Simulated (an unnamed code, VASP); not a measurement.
# Al2O3: VASP beside the unnamed code

Aim: how closely do two programs agree when they are given the same cell, functional and k mesh? Of the first pair: The structure shown is frame 133 of the unnamed code's trajectory.

Main program and level: unnamed code; plane waves, with VASP 6.6.1 beside it; PBE.

## 1. The starting structure

The cell holds 95 atoms: 38 Al and 57 O. Its edges and angles: a = 10.461 Å, b = 10.461 Å, c = 10.461 Å, α = 90.0°, β = 90.0°, γ = 90.0°. As first built, before any earlier steps moved the atoms or strained the cell (in the runner's words): 95 atoms (38 Al, 57 O) placed at random at 2.81 g/cm^3, melted at 4500 K for 20 ps at fixed volume with the Morse and Coulomb pair potential with partial charges (Pedone, Malavasi, Menziani, Cormack and Segre, J. Phys. Chem. B 110, 11780 (2006)). Snapshot at the end of a hold of 20 ps at 2500 K and fixed volume.

## 2. The unnamed code: dynamics, PBE

The unnamed code runs on its default PAW (the set named soft_2) files.

One frame of this run of dynamics is then solved in both programs, so the motion causes no difference.

input.yaml reads:

```yaml
crystal:
  lattice:
    - [10.4611, 0.0, 0.0]
    - [0.0, 10.4611, 0.0]
    - [0.0, 0.0, 10.4611]
  atoms:
    - { symbol: Al, position: [0.87532, 0.01949, 0.36457] }
    - { symbol: Al, position: [0.64019, 0.807, 0.58795] }
    - { symbol: Al, position: [0.52206, 0.54715, 0.49682] }
    - { symbol: Al, position: [0.03395, 0.3073, 0.32816] }
    - { symbol: Al, position: [0.43102, 0.80388, 0.41156] }
    - { symbol: Al, position: [0.80294, 0.0117, 0.69281] }
    - { symbol: Al, position: [0.09131, 0.50111, 0.60307] }
    - { symbol: Al, position: [0.02628, 0.61172, 0.29764] }
    - { symbol: Al, position: [0.96377, 0.11417, 0.83919] }
    - { symbol: Al, position: [0.56193, 0.44666, 0.75629] }
    - { symbol: Al, position: [0.07314, 0.22329, 0.58461] }
    - { symbol: Al, position: [0.63549, 0.97069, 0.87413] }
    - { symbol: Al, position: [0.11305, 0.90508, 0.44798] }
    - { symbol: Al, position: [0.48008, 0.04429, 0.65557] }
    - { symbol: Al, position: [0.50582, 0.23892, 0.97068] }
    - { symbol: Al, position: [0.15694, 0.87196, 0.95729] }
    - { symbol: Al, position: [0.60593, 0.33559, 0.42377] }
    - { symbol: Al, position: [0.87336, 0.5384, 0.82453] }
    - { symbol: Al, position: [0.8435, 0.34319, 0.62936] }
    - { symbol: Al, position: [0.7827, 0.14899, 0.06662] }
    - { symbol: Al, position: [0.7479, 0.65998, 0.29796] }
    - { symbol: Al, position: [0.39201, 0.29736, 0.25772] }
    - { symbol: Al, position: [0.90862, 0.73094, 0.59442] }
    - { symbol: Al, position: [0.28747, 0.54153, 0.39381] }
    - { symbol: Al, position: [0.39972, 0.81395, 0.79737] }
    - { symbol: Al, position: [0.33596, 0.60301, 0.65078] }
    - { symbol: Al, position: [0.32618, 0.03732, 0.13944] }
    - { symbol: Al, position: [0.24523, 0.12773, 0.8673] }
    - { symbol: Al, position: [0.64938, 0.41262, 0.16256] }
    - { symbol: Al, position: [0.92895, 0.33834, 0.09541] }
[... 59 atom lines left out ...]
    - { symbol: O, position: [0.32196, 0.14143, 0.27007] }
    - { symbol: O, position: [0.39796, 0.64205, 0.41904] }
    - { symbol: O, position: [0.81574, 0.00276, 0.87557] }
    - { symbol: O, position: [0.98279, 0.41908, 0.22506] }
    - { symbol: O, position: [0.59438, 0.75326, 0.28752] }
    - { symbol: O, position: [0.22328, 0.55023, 0.78387] }
kpoints:
  mp_grid: { grid: [1, 1, 1] }
hamiltonian:
  xc: pbe
scf:
  occupations: { method: fermi_dirac, width: 0.025 }
output:
  forces: true
md:
  timestep: 1.0
  n_steps: 400
  ensemble: nvt_langevin
  temperature: 600
  initial_velocities: maxwell_boltzmann
  seed: 9226
```

Started as:

```bash
$ dft run input.yaml --threads 4 --pin off --max-ram 8192MiB --backend cpu --events-out ev --progress --plain --runs-dir out
```

Numbers of over 12 decimals in the logs are rounded to 6 here.

Output:

```text
Warning: md: disabling space-group detection — thermal motion breaks the input geometry's symmetry, so no spatial operation reduces the k-mesh or symmetrises the density; time reversal is kept, so that k and −k are solved as one point where they differ and the mesh holds both, and exact exchange and, on two spinor components, a DFT+U term hold to it where the run has them: on two components no moment then forms, and  [...]
Engine: dft, aarch64-unknown-linux-gnu
Pseudopotentials: kind: paw
Pseudopotential: Al, paw, valence charge 3, recommended cutoff 420 eV (normal), Al.paw
Pseudopotential: O, paw, valence charge 6, recommended cutoff 420 eV (normal), O.paw
Functional definition: PBE
  parameter kappa = 0.804
  parameter beta = 0.066725
  exchange = pbe_x(kappa = kappa, mu = beta*pi^2/3)
  correlation = pbe_c(beta = beta)
Crystal: 95 atoms, lattice volume = 1144.806 Å³
Basis set: ecut = 420 eV, 22335 PW (Γ), exchange–correlation on 144×144×144 points (8 copies of the dense FFT grid, shifted against one another)
Bands: 323, of which v1, the nominal top of the filled ones, is band 228 counted from 1 (227 counted from 0)
Symmetry: 1 space group operations
k-points: 1
Non-local potential: Al, projectors of the file, l = 0: 2, l = 1: 2, l = 2: 1
Non-local potential: O, projectors of the file, l = 0: 2, l = 1: 2, l = 2: 1
PAW form: soft (Blöchl's): semilocal exchange-correlation on the pseudo side does not see the compensation charge
PAW one-centre angular grid: Al, 110 points (default); XC on 64 Gauss nodes
PAW one-centre angular grid: O, 110 points (default); XC on 64 Gauss nodes
Initial density: superposition of atomic densities (neutral atoms: chi_scale 0, normalization atom), corrected by the library's trained network
Initial wavefunctions: pseudopotential atomic-orbital guess
Functional: x = pbe(κ = 0.804, μ = 0.219515), c = pbe(β = 0.066725)
SCF iter   1: F=—  HF=-52852.587178 eV  |F-HF|=—  |Δ(HF+E_count)|=         —  Δρ=3.91e-3  dr2=2.82e-1  ethr=1.77e-3  ⟨swp⟩=6.0  Hψ=1449  notcnv=0  defer=39
preconditioner: auto → Resta (q_TF=auto, 2.340 Å⁻¹)  ε∞=3.6  [insulator: Δε(μ)=1.251 eV  Ē_g=14.523 eV  σ=0.025 eV  W_gap=1.00  n_scr=250 (ndim 8)  ℏωp=23.4 eV  f_vac=0.050  D(μ)=0.00/eV (n_scr^D=0)  ε∞_Penn≈3.6]
SCF iter   2: F=—  HF=-52852.545321 eV  |F-HF|=—  |Δ(HF+E_count)|=   4.19e-2  Δρ=2.26e-3  dr2=6.99e-2  ethr=6.19e-5  ⟨swp⟩=2.0  Hψ=553  notcnv=0  defer=86
SCF iter   3: F=—  HF=-52852.540194 eV  |F-HF|=—  |Δ(HF+E_count)|=   5.13e-3  Δρ=1.01e-3  dr2=2.29e-2  ethr=1.53e-5  ⟨swp⟩=2.0  Hψ=421  notcnv=0  defer=86
SCF iter   4: F=—  HF=-52852.537869 eV  |F-HF|=—  |Δ(HF+E_count)|=   2.33e-3  Δρ=3.43e-4  dr2=1.37e-3  ethr=5.03e-6  ⟨swp⟩=2.0  Hψ=419  notcnv=0  defer=86
SCF iter   5: F=—  HF=-52852.538097 eV  |F-HF|=—  |Δ(HF+E_count)|=   2.28e-4  Δρ=2.30e-4  dr2=4.95e-4  ethr=3.00e-7  ⟨swp⟩=2.0  Hψ=454  notcnv=0  defer=86
SCF iter   6: F=—  HF=-52852.538113 eV  |F-HF|=—  |Δ(HF+E_count)|=   1.60e-5  Δρ=4.60e-5  dr2=2.40e-5  ethr=1.09e-7  ⟨swp⟩=2.0  Hψ=435  notcnv=0  defer=86
SCF iter   7: F=—  HF=-52852.539427 eV  |F-HF|=—  |Δ(HF+E_count)|=   1.31e-3  Δρ=3.34e-5  dr2=1.09e-5  ethr=5.27e-9  ⟨swp⟩=2.0  Hψ=551  notcnv=0  defer=86
SCF iter   8: F=—  HF=-52852.539428 eV  |F-HF|=—  |Δ(HF+E_count)|=   1.19e-6  Δρ=9.07e-6  dr2=9.21e-7  ethr=2.38e-9  ⟨swp⟩=2.0  Hψ=454  notcnv=0  defer=86
SCF iter   9: F=—  HF=-52852.539429 eV  |F-HF|=—  |Δ(HF+E_count)|=   8.62e-7  Δρ=4.54e-6  dr2=2.12e-7  ethr=2.02e-10  ⟨swp⟩=2.0  Hψ=452  notcnv=0  defer=86
SCF iter  10: F=-52852.539429 eV  HF=-52852.539429 eV  |F-HF|=6.05e-9  |Δ(HF+E_count)|=   4.73e-8  Δρ=2.18e-6  dr2=4.91e-8  ethr=2.08e-11  ⟨swp⟩=4.0  Hψ=954  notcnv=0
SCF 1 converged in 10 iterations: F = -52852.539429 eV  dr2 = 4.91e-8
  greatest PAW one-centre occupation: 0.877 electrons in one spin orbital (limit 2), on the O atom at site 43 (counted from 0), in its partial waves of l = 0
md step     0: t =     0.00 fs  T =   593.7 K  F+E_penalty+E_count = -52852.53942922 eV  E_kin = 7.290264 eV  (10 SCF iters)
[...]
md step   395: t =   395.00 fs  T =   742.6 K  F+E_penalty+E_count = -52882.92177944 eV  E_kin = 9.118845 eV  (6 SCF iters)
[...]
md step   396: t =   396.00 fs  T =   726.8 K  F+E_penalty+E_count = -52882.86581591 eV  E_kin = 8.924403 eV  (6 SCF iters)
[...]
md step   397: t =   397.00 fs  T =   724.0 K  F+E_penalty+E_count = -52882.83260965 eV  E_kin = 8.890240 eV  (6 SCF iters)
[...]
md step   398: t =   398.00 fs  T =   716.4 K  F+E_penalty+E_count = -52882.82015458 eV  E_kin = 8.797783 eV  (6 SCF iters)
[...]
md step   399: t =   399.00 fs  T =   707.8 K  F+E_penalty+E_count = -52882.83081001 eV  E_kin = 8.691617 eV  (6 SCF iters)
[...]
md step   400: t =   400.00 fs  T =   703.7 K  F+E_penalty+E_count = -52882.84901405 eV  E_kin = 8.641735 eV  (8 SCF iters)
SCF converged after 8 iterations
Free energy (F): -52882.849014 eV
Harris-Foulkes:  -52882.849014 eV  (|F-HF|=8.67e-9)
Internal energy: -52882.849014 eV  (E = F + TS)
E sigma→0 (E₀):  -52882.849014 eV
Fermi energy:    5.888796 eV
--- Per-component energies (eV) ---
  E_band       = -1085.709251
  E_kinetic    = 11057.357403
  E_local      = -26145.400301  (includes V_loc(G=0)·N_el)
  E_nonlocal   = 3093.397742
  E_hartree    = 9821.762061
  E_xc         = -5763.911629
  E_vxc        = -6529.746029  (∫ρ·V_xc dr)
  E_paw        = -26796.992819  (= ΣΔE_a)
  E_vpaw       = -2204.989662  (= ΣTr[D̂ρ^β])
  E_aug_tail   = 0.142580  (compensation charges beyond the density's cutoff)
  E_ewald      = -18149.204052
  E_smearing   = -0.000000  (= −TS)
  E_closure    = -0.000000  (closes the sum)
  Σ components = -52882.849014   (vs F -52882.849014, Δ=0.00e0)
--- Forces (eV/Å), atoms counted from 1 ---
  atom   1  Al    -1.39481555     1.43884686     1.28708519
  atom   2  Al    -0.20899015     0.06851879     0.74921982
  atom   3  Al    -0.59998789     0.96061693     0.01509101
  atom   4  Al    -0.69748385    -0.56375878     0.15896511
  atom   5  Al     0.07891023     0.81684947    -0.29271826
  atom   6  Al     1.37792337     0.41016544     0.68565628
  atom   7  Al    -0.83450096     0.75242038    -0.01691633
  atom   8  Al    -0.35926138    -1.29675547    -0.28161099
  atom   9  Al    -0.21022368     1.72111339     1.24175887
  atom  10  Al     1.15606662    -0.11289869     0.55573983
  atom  11  Al    -0.41083601     0.86149370    -0.68263702
  atom  12  Al     0.76436112     0.29115434     1.72834005
  atom  13  Al    -1.64091465    -2.18231636     0.85956471
  atom  14  Al    -2.23907791    -0.84938485     0.88472732
  atom  15  Al    -1.74652790     0.58604589     0.21338135
  atom  16  Al    -2.04796691     1.36185396     0.65037819
  atom  17  Al    -0.15186164    -0.02587684    -1.92479224
  atom  18  Al     0.52563460     0.05999056    -0.00906384
  atom  19  Al     2.04437731    -1.38003379     0.76889247
  atom  20  Al    -2.22245969     0.06393580    -3.02274566
  atom  21  Al     1.52791721    -0.08885407    -0.20593566
  atom  22  Al     0.13237482    -0.16283834     0.74501256
  atom  23  Al     1.67304321     0.02294993     1.12469345
  atom  24  Al     0.87581476    -0.40478962     1.75692221
[...]
atom  88  O      0.28635380     0.50008324    -1.05894658
  atom  89  O      0.04568849     0.32815725    -0.68560517
  atom  90  O     -0.70785421     2.23860163     0.60050022
  atom  91  O      0.95862151    -1.45075116     0.39296148
  atom  92  O     -0.16739029     0.33900299    -0.88353787
  atom  93  O      0.23725961     1.71125774     2.34796685
  atom  94  O      0.36193582    -0.76634328     0.87872175
  atom  95  O      1.01971575    -0.29549692    -2.03774784
  max |Σ_I F_I| component: 1.14e-4 eV/Å
--- MD trajectory: 400 steps, t = 0.0 → 400.0 fs ---
  final state: T = 703.7 K   F+E_penalty+E_count = -52882.84901405 eV   E_kin = 8.641735 eV
```

It took 43 min on 4 threads of Arm Neoverse V1, shared host; peak memory 1.4 GiB.

In the SCF lines HF is the Harris–Foulkes energy and dr2 the Hartree energy of the density residual, in eV; the loop may stop once dr2 is under the threshold and the program's other checks hold. Hψ counts applications of the Hamiltonian.

## 3. VASP: single point, PBE, pair 1

The same cell, functional, mesh and smearing now go to VASP, with its own data sets.

Lines of VASP's logs that name or quote its potential files are left out.

INCAR reads:

```
SYSTEM = Al2O3
PREC = Accurate
ENCUT = 520
EDIFF = 1E-06
NELM = 120
ISMEAR = -1
SIGMA = 0.025
LREAL = Auto
ALGO = Normal
GGA = PE
NBANDS = 296
LORBIT = 11
LWAVE = .FALSE.
LCHARG = .FALSE.
ISIF = 2
LASPH = .TRUE.
GGA_COMPAT = .FALSE.
EFERMI = MIDGAP
NCORE = 2
```

POSCAR reads:

```
Al2O3
1.0
   10.4611000000      0.0000000000      0.0000000000
    0.0000000000     10.4611000000      0.0000000000
    0.0000000000      0.0000000000     10.4611000000
Al O
38 57
Direct
    0.8341570198      0.1061647437      0.3314183021
    0.6128800987      0.7794209022      0.6224584413
    0.5093537009      0.5152708606      0.5120971982
    0.0674785634      0.3452122626      0.3066790299
    0.3786791064      0.8225330032      0.4685071360
    0.7520815211      0.9967785415      0.6417776333
    0.0736824999      0.4885623883      0.6079666574
    0.0001051515      0.6020972938      0.2859163950
    0.9430174647      0.0723537678      0.8454177859
    0.5538518894      0.4504975576      0.7939987191
    0.0286011987      0.2090793511      0.5389203812
    0.6534398868      0.9681008689      0.8944374875
    0.0983644167      0.9411916529      0.4860674308
    0.4787450651      0.0363728480      0.6561642657
    0.4997657990      0.2177686859      0.9990631960
    0.1623921003      0.8797449599      0.9991587883
    0.6940857080      0.3375266463      0.3872441713
    0.8360401870      0.5611838143      0.7962451367
    0.8331246236      0.2917379625      0.6764298210
    0.7919626043      0.1710145205      0.0563420673
    0.7566508302      0.6500272438      0.2927703588
    0.3886206995      0.3244591869      0.2772844156
    0.9052967661      0.7294452782      0.5499134890
    0.2431866630      0.5753505845      0.3995182151
    0.4038485437      0.8101729264      0.8132701150
    0.3082849796      0.5729990154      0.7028037205
    0.3572473258      0.0375390733      0.1794170785
    0.2616264064      0.0739310398      0.8817619562
    0.6392157612      0.4445708386      0.1429104014
    0.9440689794      0.3691772376      0.0499660648
[... 59 atom lines left out ...]
    0.3494947950      0.1613597040      0.2909349877
    0.3855426294      0.6582672950      0.4329659405
    0.8189578534      0.9657684182      0.8482377570
    0.9993786504      0.4536903385      0.1867967996
    0.6231084685      0.7480379692      0.3009817323
    0.1799906320      0.4942214490      0.7685807420
```

KPOINTS reads:

```
Automatic mesh
0
Gamma
1 1 1
0 0 0
```

The projector-augmented-wave data sets are Al and O (PBE family, release 64).

Started as:

```bash
$ mpirun -np 8 vasp_gam
```

Output:

```text
[banner, memory and clock lines left out]
running    8 mpi-ranks, on    1 nodes
[...]
LDA part: xc-table for (Slater+PW92), standard interpolation
 POSCAR, INCAR and KPOINTS ok, starting setup
[...]
entering main loop
       N       E                     dE             d eps       ncg     rms          rms(c)
DAV:   1     0.388781169842E+04    0.38878E+04   -0.26419E+05   600   0.151E+03
DAV:   2    -0.419667547508E+03   -0.43075E+04   -0.41454E+04   752   0.355E+02
DAV:   3    -0.777451177942E+03   -0.35778E+03   -0.35488E+03   704   0.108E+02
DAV:   4    -0.784133760500E+03   -0.66826E+01   -0.66610E+01   704   0.162E+01
[...]
DAV:  16    -0.675659420999E+03    0.11952E-04   -0.86747E-05   712   0.318E-02    0.162E-02
DAV:  17    -0.675659420719E+03    0.28002E-06   -0.62579E-05   688   0.204E-02    0.974E-03
DAV:  18    -0.675659420524E+03    0.19492E-06   -0.99033E-06   688   0.785E-03
   1 F= -.67565942E+03 E0= -.67565942E+03  d E =-.700502E-15
```

Hardware: 8 MPI ranks of Intel Xeon Platinum 8375C at 2.90GHz (Ice Lake), shared host.

From OUTCAR (step 3):

```text
  FREE ENERGIE OF THE ION-ELECTRON SYSTEM (eV)
  ---------------------------------------------------
  free  energy   TOTEN  =      -675.6594205237 eV

  energy  without entropy=     -675.6594205237  energy(sigma->0) =     -675.65942052

[... 2 further parts left out ...]
[key lines of the parts left out:]
E-fermi :   4.8863
```

The run ends at a pressure of -0.87 GPa, with forces up to 5.7 eV/Å.

## 4. Comparison

Known differences besides the potentials themselves: the cutoff is 420 eV in the unnamed code and 520 eV in VASP (PREC = Accurate, projectors in real space). Total energies have different zeros and are not compared.

Forces on 9 of the 95 atoms, those with the largest forces and the largest differences (eV/Å; atoms numbered as in POSCAR):

| atom | unnamed code x, y, z | VASP x, y, z |
| --- | --- | --- |
| Al2 | 1.899, -3.364, 0.101 | 1.916, -3.362, 0.108 |
| Al6 | 3.426, 0.518, -0.995 | 3.470, 0.510, -1.009 |
| Al17 | -0.374, 1.356, -1.456 | -0.395, 1.392, -1.507 |
| Al19 | -3.228, 1.526, -2.060 | -3.217, 1.512, -2.064 |
| Al21 | -2.768, -0.669, -2.010 | -2.757, -0.684, -2.022 |
| Al29 | 1.088, -4.149, 0.834 | 1.094, -4.226, 0.851 |
| O48 | -0.771, 2.493, -1.089 | -0.777, 2.548, -1.114 |
| O63 | -0.414, 2.126, 3.754 | -0.432, 2.143, 3.782 |
| O76 | 0.065, 4.693, 3.082 | 0.070, 4.730, 3.118 |

The forces differ by 17 meV/Å r.m.s., which is 1.3 % of the r.m.s. force of 1.301 eV/Å (both taken over all components).

## 5. The unnamed code: dynamics, PBE

One frame of this run of dynamics is then solved in both programs, so the motion causes no difference.

The structure compared here is frame 267 of the unnamed code's trajectory.

This is the run of step 2 again, met here at its other cell.

## 6. VASP: single point, PBE, pair 2

The same cell, functional, mesh and smearing now go to VASP, with its own data sets.

INCAR is that of step 3.

POSCAR reads:

```
Al2O3
1.0
   10.4611000000      0.0000000000      0.0000000000
    0.0000000000     10.4611000000      0.0000000000
    0.0000000000      0.0000000000     10.4611000000
Al O
38 57
Direct
    0.8420147021      0.1040521551      0.3499154009
    0.6107483917      0.7521771133      0.6731032109
    0.5044498189      0.5346091711      0.4991731271
    0.0725927484      0.3407481049      0.3133226907
    0.3868140062      0.8052977220      0.4837349801
    0.7735037424      0.9880222921      0.6469969697
    0.0348720498      0.4978635134      0.5784668916
    0.9892745505      0.6012369636      0.2829721540
    0.9647169036      0.0818078405      0.8277236619
    0.5449331332      0.4582405292      0.7857395494
    0.0195772911      0.2041372322      0.5427536301
    0.6612306545      0.9722686907      0.8990641520
    0.1064228427      0.9285161216      0.4660217377
    0.4943743966      0.0309336494      0.6463182648
    0.4964105113      0.2257219604      0.9983366950
    0.1646002810      0.8802611580      0.9794954641
    0.6647006529      0.3145367122      0.3954364264
    0.8450067393      0.5282331686      0.8136238063
    0.8131171674      0.2972345164      0.6662396880
    0.8024012771      0.1752779344      0.0547552361
    0.7505329267      0.6697861602      0.2700098460
    0.3992792345      0.3470667521      0.2638059095
    0.8760837770      0.7162917858      0.5537085010
    0.2144898720      0.5987037692      0.3895383851
    0.3959335060      0.8423683934      0.8071426523
    0.3070231620      0.5850723155      0.6630564663
    0.3390561222      0.0573553450      0.1823708788
    0.2531951707      0.0981923507      0.8732446875
    0.6652933248      0.4275363012      0.1661871123
    0.9763695978      0.3613195553      0.0492586822
[... 59 atom lines left out ...]
    0.3380428444      0.1831069390      0.2894724264
    0.3794342851      0.6414048236      0.4305474568
    0.8345011519      0.9563621416      0.8339753946
    0.0065576278      0.4582596476      0.1948169887
    0.6541090325      0.8018564013      0.2995860856
    0.2132376136      0.5082257124      0.7745648163
```

KPOINTS is that of step 3.

Started as:

```bash
$ mpirun -np 8 vasp_gam
```

Output:

```text
[... set-up lines as in an earlier step ...]
 entering main loop
       N       E                     dE             d eps       ncg     rms          rms(c)
DAV:   1     0.387926172541E+04    0.38793E+04   -0.26445E+05   600   0.151E+03
DAV:   2    -0.421868368685E+03   -0.43011E+04   -0.41418E+04   736   0.354E+02
DAV:   3    -0.780648379703E+03   -0.35878E+03   -0.35588E+03   688   0.108E+02
DAV:   4    -0.787585426780E+03   -0.69370E+01   -0.69081E+01   704   0.165E+01
[...]
DAV:  16    -0.679889917183E+03    0.12524E-04   -0.60194E-05   688   0.310E-02    0.139E-02
DAV:  17    -0.679889915942E+03    0.12402E-05   -0.49684E-05   704   0.198E-02    0.805E-03
DAV:  18    -0.679889916082E+03   -0.13943E-06   -0.89854E-06   672   0.690E-03
   1 F= -.67988992E+03 E0= -.67988992E+03  d E =-.229926E-19
```

Hardware: 8 MPI ranks of Intel Xeon Platinum 8375C at 2.90GHz (Ice Lake), shared host.

[end of part 1 of 2]

[Lines on the potential files, build, host, timing and source positions are cut from VASP's logs without a mark.]

[Logs are printed without paths, hosts, clocks, repeated set-up lines and the standing remarks that a program may print on its own settings, such as how far it seeks lower states.]

[Hosts, paths, dates, database ids (printed as entryN), source tags and the programs' standing remarks are cut or masked in the printed files.]

[VASP runs that did not converge can be left out without a line of their own.]
